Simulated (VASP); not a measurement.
# ZrO2: electronic free energy of the static lattice less the lowest against volume, fitted and tested on a withheld row

System: ZrO2, 1 Zr and 2 O in the cell, space group Fm-3m. From the study “ZrO2 with optB86b-vdW: from relaxation to properties”.

Method: optB86b-vdW; plane waves and PAW (Zr_sv, O) (VASP 6.6.1). Settings shared by all rows: PAW datasets (Zr_sv, O), PAW release PBE 64, 7×7×7 k-mesh, ENCUT 520 eV, ISMEAR 0, SIGMA 0.05 eV. Semilocal functionals usually underestimate gaps. Spin-orbit coupling is left out; it would split some degenerate bands. No search among competing phases was made, and a listed structure need not be the one stable at ambient conditions. All values are for a static lattice at zero temperature.

Each row is one run; the cell is scaled evenly and the fractional positions agree within 0.0002.

Results; the value marked ? is withheld:

```
volume (Å³/atom)  electronic free energy of the static lattice less the lowest (meV/atom)
          10.358                                                                        ?
          10.578                                                                    15.15
          10.798                                                                     3.81
          11.019                                                                     0.00
          11.239                                                                     3.03
           11.46                                                                    12.20
           11.68                                                                    26.91
```

What electronic free energy of the static lattice less the lowest should the row at volume = 10.358 Å³/atom hold? Fit a suitable law to the other rows.

**Law.** Energy against volume follows the Birch–Murnaghan form, which is a polynomial in the Eulerian strain: third order, a cubic in t = (V/11.019)^(−2/3) − 1. In symbols, E = c0 + c1 t + c2 t² + c3 t³, with electronic free energy of the static lattice less the lowest in meV/atom.

**Fit.** Least squares on 6 rows gives c0 = 0.0036146, c1 = 19.8787, c2 = 19116.2 and c3 = 1439.73.

```
volume (Å³/atom)          t  computed     fit  computed − fit
          10.578   0.027604     15.15  15.149           0.001
          10.798   0.013598      3.81   3.812          -0.002
          11.019          0      0.00   0.004          -0.004
          11.239  -0.013093      3.03   3.017           0.013
           11.46  -0.025822     12.20  12.212          -0.012
           11.68  -0.038093     26.91  26.906           0.004
```

The slope vanishes at t = -5.20e-4, so the minimum lies at V = 11.019 × (1 + t)^(−3/2) = 11.03 Å³/atom. There B = V d²E/dV² = (4/9)(1 + t)² (d²E/dt²) / V = 247 GPa.

**Prediction.** At volume = 10.358 Å³/atom, t = 0.042103, so the law predicts 34.835 meV/atom. The computed value is 34.91 meV/atom, 0.075 above the prediction. The row lies beyond the fitted rows, so this is an extrapolation. The miss is 10 times the rms residual of the fit, 0.007.

Wall times in the study that this comes from, which may hold more runs than are used here (VASP, SCF, optB86b-vdW, ZrO2, 3 atoms, k-mesh 7×7×7, cutoff 520 eV): 6 runs, 24 to 33 s each, on 2 MPI ranks of Intel Xeon 6975P-C (Granite Rapids), shared host.

[Lines on the potential files, build, host, timing and source positions are cut from VASP's logs without a mark.]

[Logs are printed without paths, hosts, clocks, repeated set-up lines and the standing remarks that a program may print on its own settings, such as how far it seeks lower states.]

[Hosts, paths, dates, database ids (printed as entryN), source tags and the programs' standing remarks are cut or masked in the printed files.]

[A measured line is paired with the nearest computed mode of its activity, which favours agreement.]

[In band tables of VASP the shares of atoms and orbitals are scaled to a sum of 1 inside the atoms' spheres.]
